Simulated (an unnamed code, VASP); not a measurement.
# ZnSe (Stilleite) in two plane-wave programs, part 2 of 2

Aim: how closely do two programs agree when they are given the same cell, functional and k mesh? The structure shown is the start of the unnamed-code relaxation below; VASP solves that cell, so the two are compared at the walk's first step.

VASP 6.6.1 and the unnamed code.

So far. Step 3 (VASP: single point, LDA, start cell, pair 1): The run ends at a pressure of 3.97 GPa, with forces up to 0.11 eV/Å.

## Step 6: VASP: single point, LDA, start cell, pair 2

Level of this step: LDA; plane waves and PAW (Zn, Se) (VASP).

The same cell, functional (in two slightly different forms), mesh and smearing now go to VASP, with its own data sets.

Contents of INCAR:

```
SYSTEM = ZnSe
PREC = Accurate
ENCUT = 400
EDIFF = 1E-06
NELM = 120
ISMEAR = 0
SIGMA = 0.02
LREAL = .FALSE.
ALGO = Normal
GGA = CA
NBANDS = 15
LORBIT = 11
LWAVE = .FALSE.
LCHARG = .FALSE.
ISIF = 2
LASPH = .TRUE.
GGA_COMPAT = .FALSE.
EFERMI = MIDGAP
KPAR = 2
```

Contents of POSCAR:

```
ZnSe
1.0
    0.0496430000      2.7776450000      2.7776450000
    2.7776450000      0.0496430000      2.7776450000
    2.7776450000      2.7776450000      0.0496430000
Zn Se
1 1
Direct
    0.9989673382      0.9989673382      0.9989673382
    0.7510327064      0.7510327064      0.7510327064
```

Contents of KPOINTS:

```
Automatic mesh
0
Gamma
12 12 12
0 0 0
```

Potentials, in the order of the species: Zn and Se (LDA family, release 64).

Launch:

```bash
$ mpirun -np 2 vasp_std
```

Numbers of over 12 decimals in the logs are rounded to 6 here.

Output:

```text
[... set-up lines as in an earlier step ...]
 entering main loop
       N       E                     dE             d eps       ncg     rms          rms(c)
DAV:   1     0.774711915934E+02    0.77471E+02   -0.76896E+03  5694   0.117E+03
DAV:   2    -0.315313778168E+01   -0.80624E+02   -0.76459E+02  6342   0.234E+02
DAV:   3    -0.763537311620E+01   -0.44822E+01   -0.44674E+01  6790   0.580E+01
DAV:   4    -0.766908118183E+01   -0.33708E-01   -0.33704E-01  6972   0.543E+00
[...]
DAV:  10    -0.735087046195E+01   -0.17105E-04   -0.14119E-04  7661   0.135E-01    0.200E-02
DAV:  11    -0.735086178362E+01    0.86783E-05   -0.18509E-05  8554   0.714E-02    0.520E-03
DAV:  12    -0.735086177010E+01    0.13527E-07   -0.32195E-06  6706   0.146E-02
   1 F= -.73508618E+01 E0= -.73508618E+01  d E =0.000000E+00
```

Parts of OUTCAR (step 6):

```text
  Total        0.7283750      0.7283750      0.7283750     -0.2647880     -0.2647880     -0.2647880
  in kB       27.9773017     27.9773017     27.9773017    -10.1706600    -10.1706600    -10.1706600
  external PRESSURE =      27.9773017 kB  Pullay stress =       0.0000000 kB

 POSITION                                       TOTAL-FORCE (eV/Angst)
 -----------------------------------------------------------------------------------
      5.59914      5.59914      5.59914        -0.054576     -0.054576     -0.054576
      4.20949      4.20949      4.20949         0.054576      0.054576      0.054576
 -----------------------------------------------------------------------------------
    total drift:                                0.000079      0.000079      0.000079

  FREE ENERGIE OF THE ION-ELECTRON SYSTEM (eV)
  ---------------------------------------------------
  free  energy   TOTEN  =        -7.3508617701 eV

  energy  without entropy=       -7.3508617701  energy(sigma->0) =       -7.35086177

[... 1 part as in an earlier step ...]

[... 2 further parts left out ...]
[key lines of the parts left out:]
E-fermi :   3.0521
```

The run ends at a pressure of 2.80 GPa, with forces up to 0.095 eV/Å.

## Step 7: Comparison

What differs besides the data sets and the points named for the pairs above, as far as they apply: the data sets hold 28 valence electrons in the unnamed code (on its PAW soft_1 files) and 18 in VASP. Total energies have different zeros and are not compared.

Forces (eV/Å; atoms numbered as in POSCAR):

```
atom         unnamed x, y, z            VASP x, y, z
 Zn1  -0.052, -0.052, -0.052  -0.055, -0.055, -0.055
 Se2     0.052, 0.052, 0.052     0.055, 0.055, 0.055
```

The forces differ by 2.3 meV/Å r.m.s., which is 4.2 % of the r.m.s. force of 0.055 eV/Å (both taken over all components).

## Step 8: unnamed code: relaxation, LDA

The two programs are compared at the cell with which this relaxation starts, whose forces are those of its first step. The cell compared in this pair holds 40.59 Å³, against 41.71 Å³ for the pair before.

The structure compared here is the start of the unnamed-code relaxation; VASP solves that cell, so the two are compared at the walk's first step.

Contents of input.yaml:

```yaml
crystal:
  lattice:
    - [0.1128272025, 2.785155611, 2.785155611]
    - [2.785155611, 0.1128272025, 2.785155611]
    - [2.785155611, 2.785155611, 0.1128272025]
  atoms:
    - { symbol: Zn, position: [-0.0032363115, -0.0032363115, -0.0032363115] }
    - { symbol: Se, position: [0.7532363115, 0.7532363115, 0.7532363115] }
  conventional_axes: [[-1, 1, 0], [0, -1, 1], [1, 1, 1]]
kpoints:
  mp_grid: { grid: [12, 12, 12] }
hamiltonian:
  xc: lda
  pseudopotentials: { kind: paw, paw: { folder: soft_1 }, xc_functional: pbe }
scf:
  occupations: { method: gaussian, width: 0.02 }
output:
  forces: true
  stress: true
  eigenvalues: true
relax:
  adjacent_minimum: "off"
  f_tol: 0.001
  max_steps: 60
  cell: { stress_tol: 0.01, fix: [a, b, gamma] }
```

Launch:

```bash
$ dft run input.yaml --threads 4 --pin off --max-ram 10240MiB --backend cpu --events-out ev --progress --plain --runs-dir out
```

Output:

```text
[...]
Crystal: 2 atoms, lattice volume = 40.585 Å³
Basis set: ecut = 420 eV, 785 PW (Γ)
Bands: 18, of which v1, the nominal top of the filled ones, is band 14 counted from 1 (13 counted from 0)
Symmetry: 6 space group operations
[...]
k-points: 189 of 1728 (time reversal used)
[...]
k-point 188: bands = [... 10 lower, 1.2187, 1.5684, 7.0039, 7.0039, 10.8969, 14.4559, 14.4559, 16.3900]
--- Relaxed structure (4 steps of the walk, 4 accepted, 2 SCFs on fresh bases) ---
[...]
cell:  # Å, volume = 40.8742 Å³
    - [0.126315, 2.798643, 2.798643]
    - [2.798643, 0.126315, 2.798643]
    - [2.798643, 2.798643, 0.126315]
  atoms:
    - { symbol: Zn, position: [-0.00439192, -0.00439192, -0.00439192] }
    - { symbol: Se, position: [0.754392, 0.754392, 0.754392] }
[key lines of the parts left out:]
SCF converged after 7 iterations
Free energy (F): -8630.795918 eV
Fermi energy:    8.519775 eV
P = ⅓ Tr σ = 4.2261 GPa (42.261 kbar)
```

Elapsed: 20 s, on 4 threads of Arm Neoverse V2, shared host; peak memory 0.48 GiB.

## Step 9: VASP: single point, LDA, start cell, pair 3

The same cell, functional (in two slightly different forms), mesh and smearing now go to VASP, with its own data sets.

INCAR is that of step 6.

Contents of POSCAR:

```
ZnSe
1.0
    0.1128270000      2.7851560000      2.7851560000
    2.7851560000      0.1128270000      2.7851560000
    2.7851560000      2.7851560000      0.1128270000
Zn Se
1 1
Direct
    0.9967637603      0.9967637603      0.9967637603
    0.7532361957      0.7532361957      0.7532361957
```

KPOINTS is that of step 6.

Launch:

```bash
$ mpirun -np 2 vasp_std
```

Output:

```text
[... set-up lines as in an earlier step ...]
 entering main loop
       N       E                     dE             d eps       ncg     rms          rms(c)
DAV:   1     0.772074338915E+02    0.77207E+02   -0.76692E+03  5677   0.119E+03
DAV:   2    -0.311152823012E+01   -0.80319E+02   -0.76176E+02  6342   0.236E+02
DAV:   3    -0.759299375384E+01   -0.44815E+01   -0.44662E+01  6972   0.584E+01
DAV:   4    -0.762625497072E+01   -0.33261E-01   -0.33258E-01  6797   0.537E+00
[...]
DAV:  10    -0.729770086703E+01   -0.14525E-04   -0.15775E-04  7867   0.149E-01    0.213E-02
DAV:  11    -0.729769223255E+01    0.86345E-05   -0.20214E-05  8610   0.769E-02    0.488E-03
DAV:  12    -0.729769223069E+01    0.18595E-08   -0.34843E-06  6643   0.160E-02
   1 F= -.72976922E+01 E0= -.72976922E+01  d E =0.000000E+00
```

From OUTCAR (step 9):

```text
  Total        1.3187501      1.3187501      1.3187501     -0.5478792     -0.5478792     -0.5478792
  in kB       52.0600936     52.0600936     52.0600936    -21.6285434    -21.6285434    -21.6285434
  external PRESSURE =      52.0600936 kB  Pullay stress =       0.0000000 kB

 POSITION                                       TOTAL-FORCE (eV/Angst)
 -----------------------------------------------------------------------------------
      5.66475      5.66475      5.66475        -0.071108     -0.071108     -0.071108
      4.28075      4.28075      4.28075         0.071108      0.071108      0.071108
 -----------------------------------------------------------------------------------
    total drift:                                0.000004      0.000004      0.000003

  FREE ENERGIE OF THE ION-ELECTRON SYSTEM (eV)
  ---------------------------------------------------
  free  energy   TOTEN  =        -7.2976922307 eV

  energy  without entropy=       -7.2976922307  energy(sigma->0) =       -7.29769223

[... 1 part as in an earlier step ...]

[... 2 further parts left out ...]
[key lines of the parts left out:]
E-fermi :   3.3922
```

The run ends at a pressure of 5.21 GPa, with forces up to 0.12 eV/Å.

## Step 10: Comparison

What differs besides the data sets and the points named for the pairs above, as far as they apply: the data sets hold 28 valence electrons in the unnamed code (on its PAW soft_1 files) and 18 in VASP. Total energies have different zeros and are not compared.

Forces (eV/Å; atoms numbered as in POSCAR):

```
atom         unnamed x, y, z            VASP x, y, z
 Zn1  -0.066, -0.066, -0.066  -0.071, -0.071, -0.071
 Se2     0.066, 0.066, 0.066     0.071, 0.071, 0.071
```

The forces differ by 4.6 meV/Å r.m.s., which is 6.5 % of the r.m.s. force of 0.071 eV/Å (both taken over all components).

## Step 11: What came out

- r.m.s. force difference (single point, LDA, start cell, pair 1): 3.1 meV/Å
- r.m.s. force difference (single point, LDA, start cell, pair 2): 2.3 meV/Å
- r.m.s. force difference (single point, LDA, start cell, pair 3): 4.6 meV/Å

In words: The r.m.s. force difference is 4.6 meV/Å (single point, LDA, start cell, pair 3), within the 12 meV/Å picked in this series as the mark of a large difference. The data sets hold unlike numbers of valence electrons (28 in the unnamed code and 18 in VASP), so part of the differences may come from the potentials. 13 further pairs of this series are not shown here. Such differences can come from data sets, numerical settings and the points named under the comparisons, not from the functional's error against experiment.

[Lines on the potential files, build, host, timing and source positions are cut from VASP's logs without a mark.]

[Logs are printed without paths, hosts, clocks, repeated set-up lines and the standing remarks that a program may print on its own settings, such as how far it seeks lower states.]

[Hosts, paths, dates, database ids (printed as entryN), source tags and the programs' standing remarks are cut or masked in the printed files.]

[VASP runs that did not converge can be left out without a line of their own.]
